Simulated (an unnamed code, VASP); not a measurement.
# TaC: VASP beside the unnamed code, part 2 of 2

One calculation is typed for both programs; each brings its own data sets. How far apart do they land? The cell is taken from a series of runs on this material, whose earlier steps may have relaxed, scaled, displaced or heated it; both programs get it as it stands.

VASP 6.6.1 and the unnamed code.

So far: The starting structure; the unnamed code: zone-centre phonons, PBEsol.

**3. VASP: zone-centre phonons, PBEsol**

Level of this step: PBEsol; plane waves and PAW (C, Ta_pv) (VASP).

The same cell, functional, mesh and smearing now go to VASP, with its own data sets.

Lines of VASP's logs that name or quote its potential files are left out.

Input file INCAR:

```
SYSTEM = TaC
PREC = Accurate
ENCUT = 600
EDIFF = 1E-08
NELM = 120
ISMEAR = 1
SIGMA = 0.2
LREAL = .FALSE.
ALGO = Normal
GGA = PS
NBANDS = 13
LASPH = .TRUE.
LORBIT = 11
LWAVE = .FALSE.
LCHARG = .FALSE.
ISIF = 2
IBRION = 8
GGA_COMPAT = .FALSE.
KPAR = 2
```

Input file POSCAR:

```
TaC
1.0
   -0.0155354198      2.2130992199      2.2214373407
    2.2130992199     -0.0155354198      2.2214373407
    2.1975638001      2.1975638001      0.0000000000
C Ta
1 1
Direct
    0.5000000000      0.5000000000      0.5000000000
    0.0000000000      0.0000000000      0.0000000000
```

Input file KPOINTS:

```
Automatic mesh
0
Gamma
16 16 16
0 0 0
```

Potentials, in the order of the species: C and Ta_pv (PBE family, release 64).

Started as:

```sh
mpirun -np 2 vasp_std
```

Numbers of over 12 decimals in the logs are rounded to 6 here.

Output:

```text
[banner, memory and clock lines left out]
running    2 mpi-ranks, on    1 nodes
 distrk:  each k-point on    1 cores,    2 groups
 distr:  one band on    1 cores,    1 groups

 POSCAR found type information on POSCAR C Ta
 POSCAR found :  2 types and       2 ions
|                                                                             |
|               ----> ADVICE to this user running VASP <----                  |
|                                                                             |
|     You enforced a specific xc type in the INCAR file but a different       |
|     [... a line on the potential file left out ...]
|     I HOPE YOU KNOW WHAT YOU ARE DOING!                                     |
|                                                                             |

 LDA part: xc-table for (Slater+PW92), standard interpolation
 POSCAR, INCAR and KPOINTS ok, starting setup
 FFT: planning ... GRIDC
 FFT: planning ... GRID_SOFT
 FFT: planning ... GRID
 WAVECAR not read
 entering main loop
       N       E                     dE             d eps       ncg     rms          rms(c)
DAV:   1     0.870855142593E+02    0.87086E+02   -0.86684E+03 16146   0.126E+03
DAV:   2    -0.237393777454E+02   -0.11082E+03   -0.10589E+03 19506   0.319E+02
DAV:   3    -0.267463836629E+02   -0.30070E+01   -0.29726E+01 19798   0.466E+01
DAV:   4    -0.267691874577E+02   -0.22804E-01   -0.22781E-01 17984   0.423E+00
DAV:   5    -0.267693302662E+02   -0.14281E-03   -0.14280E-03 19671   0.315E-01    0.255E+01
DAV:   6    -0.235947948954E+02    0.31745E+01   -0.82817E+00 18777   0.260E+01    0.964E+00
DAV:   7    -0.235559377459E+02    0.38857E-01   -0.40223E-01 18821   0.497E+00    0.613E+00
DAV:   8    -0.235273861857E+02    0.28552E-01   -0.10322E-01 19306   0.240E+00    0.110E+00
DAV:   9    -0.235223403667E+02    0.50458E-02   -0.13999E-02 18916   0.751E-01    0.118E-01
DAV:  10    -0.235223007858E+02    0.39581E-04   -0.73761E-04 19907   0.330E-01    0.404E-02
DAV:  11    -0.235222661395E+02    0.34646E-04   -0.61482E-05 19384   0.788E-02    0.937E-03
DAV:  12    -0.235222658981E+02    0.24138E-06   -0.92668E-06 19446   0.263E-02    0.367E-03
DAV:  13    -0.235222654776E+02    0.42049E-06   -0.32145E-07 19703   0.511E-03    0.312E-03
DAV:  14    -0.235222654601E+02    0.17546E-07   -0.79827E-08 19501   0.216E-03    0.301E-04
DAV:  15    -0.235222654648E+02   -0.47123E-08   -0.27937E-09  8693   0.474E-04
   1 F= -.23522265E+02 E0= -.23523199E+02  d E =0.279984E-02
 Linear response reoptimize wavefunctions to high precision
DAV:   1    -0.235222654659E+02   -0.11332E-08   -0.41116E-10 10828   0.183E-04
DAV:   2    -0.235222654659E+02    0.13642E-11   -0.42951E-11  8253   0.577E-05
 Linear response DOF=           4
 Linear response progress:
  Degree of freedom:   1/  4
       N       E                     dE             d eps       ncg     rms          rms(c)
RMM:   1    -0.124307653617E+00   -0.12431E+00    0.32842E-02 63326   0.215E+00
RMM:   2    -0.119910009677E+00    0.43976E-02   -0.34209E-03 49426   0.405E-01    0.150E-01
RMM:   3    -0.120237233223E+00   -0.32722E-03   -0.83470E-04 43756   0.181E-01    0.709E-02
RMM:   4    -0.121100294316E+00   -0.86306E-03   -0.44348E-04 46415   0.127E-01    0.170E-02
RMM:   5    -0.121136396286E+00   -0.36102E-04   -0.18189E-05 51208   0.331E-02    0.326E-03
RMM:   6    -0.121147218269E+00   -0.10822E-04   -0.13844E-06 51324   0.763E-03    0.125E-03
RMM:   7    -0.121138797406E+00    0.84209E-05   -0.17220E-07 53095   0.240E-03    0.224E-04
RMM:   8    -0.121140977409E+00   -0.21800E-05    0.28072E-09 53935   0.763E-04    0.119E-04
RMM:   9    -0.121139860276E+00    0.11171E-05   -0.90800E-09 52828   0.284E-04    0.142E-05
RMM:  10    -0.121139792500E+00    0.67776E-07   -0.19685E-08 59289   0.897E-05    0.806E-06
RMM:  11    -0.121139847552E+00   -0.55052E-07   -0.74355E-09 56059   0.273E-05    0.175E-06
RMM:  12    -0.121139869755E+00   -0.22203E-07    0.23169E-09 54124   0.101E-05    0.773E-07
RMM:  13    -0.121139867298E+00    0.24569E-08   -0.53911E-10 38563   0.335E-06    0.287E-07
 first order change of Fermi-energy  -0.10715E-04
 force on displaced ion       1 direction 1 : -13.757  -0.088   0.000
 Linear response progress:
  Degree of freedom:   2/  4
       N       E                     dE             d eps       ncg     rms          rms(c)
RMM:   1    -0.123569277343E+00   -0.12357E+00    0.37574E-02 35620   0.213E+00
RMM:   2    -0.119683598755E+00    0.38857E-02   -0.33448E-03 27853   0.400E-01    0.149E-01
RMM:   3    -0.120010676152E+00   -0.32708E-03   -0.81952E-04 24585   0.179E-01    0.703E-02
RMM:   4    -0.120867818829E+00   -0.85714E-03   -0.43706E-04 25934   0.126E-01    0.168E-02
RMM:   5    -0.120901734474E+00   -0.33916E-04   -0.17445E-05 28781   0.324E-02    0.320E-03
RMM:   6    -0.120911060540E+00   -0.93261E-05   -0.12943E-06 28795   0.741E-03    0.120E-03
RMM:   7    -0.120903003592E+00    0.80569E-05   -0.16159E-07 29675   0.232E-03    0.217E-04
RMM:   8    -0.120905234182E+00   -0.22306E-05   -0.16622E-08 29819   0.735E-04    0.114E-04
RMM:   9    -0.120903919154E+00    0.13150E-05    0.55233E-09 28919   0.294E-04    0.149E-05
RMM:  10    -0.120903889453E+00    0.29701E-07   -0.18297E-08 32990   0.879E-05    0.855E-06
RMM:  11    -0.120903966340E+00   -0.76887E-07   -0.78254E-09 30439   0.288E-05    0.201E-06
RMM:  12    -0.120903985927E+00   -0.19588E-07    0.26988E-09 30588   0.103E-05    0.109E-06
RMM:  13    -0.120903985490E+00    0.43746E-09   -0.15062E-09 22286   0.348E-06    0.844E-07
 first order change of Fermi-energy   0.29420E-04
 force on displaced ion       1 direction 3 :   0.000   0.000 -13.077
 Linear response progress:
  Degree of freedom:   3/  4
       N       E                     dE             d eps       ncg     rms          rms(c)
RMM:   1    -0.141042924850E+00   -0.14104E+00    0.10910E+01 29319   0.266E+01
RMM:   2    -0.170227163480E+00   -0.29184E-01   -0.27648E-02 44208   0.160E+00    0.121E-01
RMM:   3    -0.169236556965E+00    0.99061E-03   -0.19350E-03 53180   0.337E-01    0.597E-02
RMM:   4    -0.168449772648E+00    0.78678E-03   -0.26805E-04 56943   0.128E-01    0.205E-02
RMM:   5    -0.168203660350E+00    0.24611E-03   -0.23931E-05 57902   0.293E-02    0.474E-03
RMM:   6    -0.168187914430E+00    0.15746E-04   -0.49018E-06 55689   0.101E-02    0.993E-04
RMM:   7    -0.168184471775E+00    0.34427E-05   -0.15893E-06 59366   0.340E-03    0.357E-04
RMM:   8    -0.168185285692E+00   -0.81392E-06   -0.12624E-06 58462   0.143E-03    0.109E-04
RMM:   9    -0.168186480611E+00   -0.11949E-05   -0.85702E-07 56365   0.678E-04    0.426E-05
RMM:  10    -0.168186917646E+00   -0.43704E-06   -0.43121E-07 57067   0.372E-04    0.162E-05
RMM:  11    -0.168187096687E+00   -0.17904E-06   -0.26435E-07 61648   0.199E-04    0.301E-06
RMM:  12    -0.168187108569E+00   -0.11882E-07   -0.13560E-07 59369   0.109E-04    0.229E-06
RMM:  13    -0.168187081498E+00    0.27071E-07   -0.78761E-08 55644   0.657E-05    0.523E-06
RMM:  14    -0.168187096227E+00   -0.14730E-07   -0.48864E-08 48416   0.404E-05    0.510E-06
RMM:  15    -0.168187126298E+00   -0.30071E-07   -0.27670E-08 51806   0.276E-05    0.368E-06
RMM:  16    -0.168187144533E+00   -0.18235E-07   -0.15488E-08 50163   0.171E-05    0.294E-06
RMM:  17    -0.168187153325E+00   -0.87924E-08   -0.88404E-09 38415   0.106E-05    0.264E-06
 first order change of Fermi-energy   0.31781E-03
 force on displaced ion       2 direction 1 : -13.754  -0.087   0.000
 Linear response progress:
  Degree of freedom:   4/  4
       N       E                     dE             d eps       ncg     rms          rms(c)
RMM:   1    -0.141778902398E+00   -0.14178E+00    0.10856E+01 16715   0.265E+01
RMM:   2    -0.170712624292E+00   -0.28934E-01   -0.27556E-02 24857   0.160E+00    0.118E-01
RMM:   3    -0.169745921961E+00    0.96670E-03   -0.19370E-03 29891   0.335E-01    0.584E-02
RMM:   4    -0.168969112894E+00    0.77681E-03   -0.25617E-04 31710   0.125E-01    0.203E-02
RMM:   5    -0.168718508864E+00    0.25060E-03   -0.22735E-05 32271   0.286E-02    0.468E-03
RMM:   6    -0.168704429745E+00    0.14079E-04   -0.65399E-06 30926   0.999E-03    0.967E-04
RMM:   7    -0.168701139302E+00    0.32904E-05   -0.38321E-07 33093   0.330E-03    0.346E-04
RMM:   8    -0.168702038479E+00   -0.89918E-06   -0.15542E-06 32555   0.138E-03    0.103E-04
RMM:   9    -0.168703175442E+00   -0.11370E-05   -0.75765E-07 31301   0.660E-04    0.355E-05
RMM:  10    -0.168703545572E+00   -0.37013E-06   -0.46529E-07 32501   0.344E-04    0.134E-05
RMM:  11    -0.168703667364E+00   -0.12179E-06   -0.24503E-07 35083   0.179E-04    0.179E-06
RMM:  12    -0.168703710120E+00   -0.42755E-07   -0.14791E-07 33707   0.100E-04    0.162E-06
RMM:  13    -0.168703673852E+00    0.36268E-07   -0.82285E-08 29700   0.618E-05    0.474E-06
RMM:  14    -0.168703684990E+00   -0.11139E-07   -0.50611E-08 26245   0.372E-05    0.472E-06
RMM:  15    -0.168703736598E+00   -0.51607E-07   -0.31610E-08 29190   0.278E-05    0.189E-06
RMM:  16    -0.168703743804E+00   -0.72058E-08   -0.17993E-08 26272   0.152E-05    0.181E-06
 first order change of Fermi-energy   0.23121E-03
 force on displaced ion       2 direction 3 :  -0.000  -0.000 -13.074
 Linear response finished
```

Hardware: 2 MPI ranks of AMD EPYC 9R45 (Zen 5), shared host.

Parts of OUTCAR (step 3):

```text
ion  position               nearest neighbor table
   1  0.500  0.500  0.500-   2 2.21   2 2.21   2 2.21   2 2.21   2 2.22   2 2.22
   2  0.000  0.000  0.000-   1 2.21   1 2.21   1 2.21   1 2.21   1 2.22   1 2.22

  LATTYP: Found a body centered orthorhombic cell.
 ALAT       =     3.1078245303
 B/A-ratio  =     1.0141387657
 C/A-ratio  =     1.4295770685

 Subroutine GETGRP returns: Found  8 space group operations
 (whereof  8 operations were pure point group operations)

The static configuration has the point symmetry D_2h.

 Found    621 irreducible k-points:

   k-points           NKPTS =    621   k-points in BZ     NKDIM =    621   number of bands    NBANDS=     13

   dimension x,y,z NGX =    28 NGY =   28 NGZ =   28
   dimension x,y,z NGXF=    56 NGYF=   56 NGZF=   56

   ENCUT  =  600.0 eV  44.10 Ry    6.64 a.u.   6.26  6.26  6.21*2*pi/ulx,y,z

   NELECT =      15.0000    total number of electrons

 k-points in reciprocal lattice and weights: Automatic mesh
   0.00000000  0.00000000  0.00000000       0.000
   0.06250000  0.00000000  0.00000000       0.001
   0.12500000  0.00000000  0.00000000       0.001
   0.18750000  0.00000000  0.00000000       0.001
   0.25000000  0.00000000  0.00000000       0.001
   0.31250000  0.00000000  0.00000000       0.001
   0.37500000  0.00000000  0.00000000       0.001
   0.43750000  0.00000000  0.00000000       0.001
   0.50000000  0.00000000  0.00000000       0.000
[...]
0.25000000  0.25000000  0.50000000       0.000
  -0.25000000  0.25000000  0.50000000       0.000

 average (electrostatic) potential at core
       1 -46.7541       2 -34.8007

  Total        0.4903833      0.4903833      0.1074760      0.3809507      0.0000000      0.0000000
  in kB       36.1078689     36.1078689      7.9136610     28.0501345      0.0000000      0.0000000
  external PRESSURE =      26.7097996 kB  Pullay stress =       0.0000000 kB

  energy-cutoff  :      600.00
  volume of cell :       21.76
      direct lattice vectors                 reciprocal lattice vectors
    -0.015535420  2.213099220  2.221437341    -0.224352611  0.224352611  0.225079497
     2.213099220 -0.015535420  2.221437341     0.224352611 -0.224352611  0.225079497
     2.197563800  2.197563800  0.000000000     0.227524680  0.227524680 -0.225079497

 POSITION                                       TOTAL-FORCE (eV/Angst)
 -----------------------------------------------------------------------------------
      2.19756      2.19756      2.22144         0.000000      0.000000     -0.000000
      0.00000      0.00000      0.00000         0.000000      0.000000      0.000000
 -----------------------------------------------------------------------------------
    total drift:                                0.000000      0.000000      0.000000

 Eigenvectors and eigenvalues of the dynamical matrix
 ----------------------------------------------------

   1 f  =   17.332656 THz   108.904289 2PiTHz  578.155171 cm-1    71.682073 meV
             X         Y         Z           dx          dy          dz
      2.197564  2.197564  2.221437     0.684753    0.684753    0.000000
      0.000000  0.000000  0.000000    -0.176389   -0.176389    0.000000

   2 f  =   17.222221 THz   108.210406 2PiTHz  574.471458 cm-1    71.225351 meV
             X         Y         Z           dx          dy          dz
      2.197564  2.197564  2.221437    -0.684750    0.684750   -0.000000
      0.000000  0.000000  0.000000     0.176402   -0.176402    0.000000

   3 f  =   16.844625 THz   105.837900 2PiTHz  561.876207 cm-1    69.663740 meV
             X         Y         Z           dx          dy          dz
      2.197564  2.197564  2.221437    -0.000000   -0.000000    0.968383
      0.000000  0.000000  0.000000     0.000000    0.000000   -0.249467

   4 f/i=    0.000395 THz     0.002483 2PiTHz    0.013182 cm-1     0.001634 meV
             X         Y         Z           dx          dy          dz
      2.197564  2.197564  2.221437    -0.176402    0.176402    0.000000
      0.000000  0.000000  0.000000    -0.684750    0.684750    0.000000

   5 f/i=    0.000442 THz     0.002775 2PiTHz    0.014732 cm-1     0.001827 meV
             X         Y         Z           dx          dy          dz
      2.197564  2.197564  2.221437     0.000000    0.000000   -0.249467
      0.000000  0.000000  0.000000    -0.000000    0.000000   -0.968383

   6 f/i=    0.000719 THz     0.004519 2PiTHz    0.023991 cm-1     0.002975 meV
             X         Y         Z           dx          dy          dz
      2.197564  2.197564  2.221437    -0.176389   -0.176389    0.000000
      0.000000  0.000000  0.000000    -0.684753   -0.684753    0.000000

 ELASTIC MODULI CONTR FROM IONIC RELAXATION (kBar)
 Direction    XX          YY          ZZ          XY          YZ          ZX
 --------------------------------------------------------------------------------
 XX           0.0000      0.0000      0.0000      0.0000      0.0000      0.0000
 YY           0.0000      0.0000      0.0000      0.0000      0.0000      0.0000
 ZZ           0.0000      0.0000      0.0000      0.0000      0.0000      0.0000
 XY           0.0000      0.0000      0.0000      0.0000      0.0000      0.0000
 YZ           0.0000      0.0000      0.0000      0.0000      0.0000      0.0000
 ZX           0.0000      0.0000      0.0000      0.0000      0.0000      0.0000
 --------------------------------------------------------------------------------
```

**4. Side by side**

Known differences besides the potentials themselves: the data sets hold 17 valence electrons in the unnamed code (on its PAW soft_1 files) and 15 in VASP; the cutoff is 420 eV in the unnamed code and 600 eV in VASP; the unnamed code makes its cores anew for this functional, VASP keeps those of its PBE data sets. Total energies have different zeros and are not compared.

Both answers:

| quantity | unnamed code | VASP | difference |
| --- | --- | --- | --- |
| optical mode 1 (cm⁻¹) | 560.8 | 561.9 | -0.18 % |
| optical mode 2 (cm⁻¹) | 573.4 | 574.5 | -0.18 % |
| optical mode 3 (cm⁻¹) | 577.1 | 578.2 | -0.18 % |

Modes are paired by rising frequency, not by their patterns, so a pair may set unlike modes beside each other; they are those without the splitting of longitudinal modes.

**5. Results**

```json
{"r.m.s. difference of the optical zone-centre modes, each program's sorted by frequency (zone-centre phonons, PBEsol)": "1.0 cm⁻¹"}
```

The r.m.s. difference of the optical zone-centre modes, each program's sorted by frequency is 1.0 cm⁻¹ (zone-centre phonons, PBEsol). The data sets hold unlike numbers of valence electrons (17 in the unnamed code and 15 in VASP), so part of the differences may come from the potentials. Such differences can come from data sets, numerical settings and the points named under the comparisons, not from the functional's error against experiment.

[Lines on the potential files, build, host, timing and source positions are cut from VASP's logs without a mark.]

[Logs are printed without paths, hosts, clocks, repeated set-up lines and the standing remarks that a program may print on its own settings, such as how far it seeks lower states.]

[Hosts, paths, dates, database ids (printed as entryN), source tags and the programs' standing remarks are cut or masked in the printed files.]

[VASP runs that did not converge can be left out without a line of their own.]
